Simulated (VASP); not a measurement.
The system is TaRh.

```
Ta Rh
1.0
     1.45745    0.84146    4.75406
    -1.45745    0.84146    4.75406
     0.00000   -1.68292    4.75406
Ta Rh
1 1
Cartesian
  0.0000 0.0000 0.0000
  0.0000 0.0000 7.1311
```

The cell comes from a database or a generator and needn't be the stable form of this composition.

The cell isn't the ideal one: Ir replaced by Ta, lengths x 1.061, strained and moved within the space group.

Base run:

* Program: VASP 6.6.1
* Functional: PBE
* Potentials or basis: VASP PAW PBE potentials, release 64 (Ta_pv, Rh_pv)
* Cutoff: 520 eV
* k mesh: 9 × 9 × 9
* Occupations: gaussian, width 0.1 eV
* Spin: no spin polarisation

Its results: band gap on the k mesh none (metal or under the smearing width); pressure -15.5 GPa.

The run is repeated on the same cell with these changes: k mesh from 9 × 9 × 9 to 18 × 18 × 18; further incar settings from ALGO = Fast; EDIFF = 1e-07; NBANDS = 20 to ALGO = Fast; EDIFF = 1e-06; NBANDS = 20. What comes out?

Band gap on the k mesh none (metal or under the smearing width); pressure -15.0 GPa.

Caveats: so large a pressure means that the cell lies far from this level's equilibrium, or that cutoff or potentials fall short.

Of two timed runs behind this (PBE single point; inputs of 2 atoms), the shorter took 72 s of wall time and the longer 7.1 min, on one MPI rank of Intel Xeon 6975P-C (Granite Rapids). Launch command: `mpirun -np 1 vasp_std > vasp.out`. The hosts were shared with other jobs.
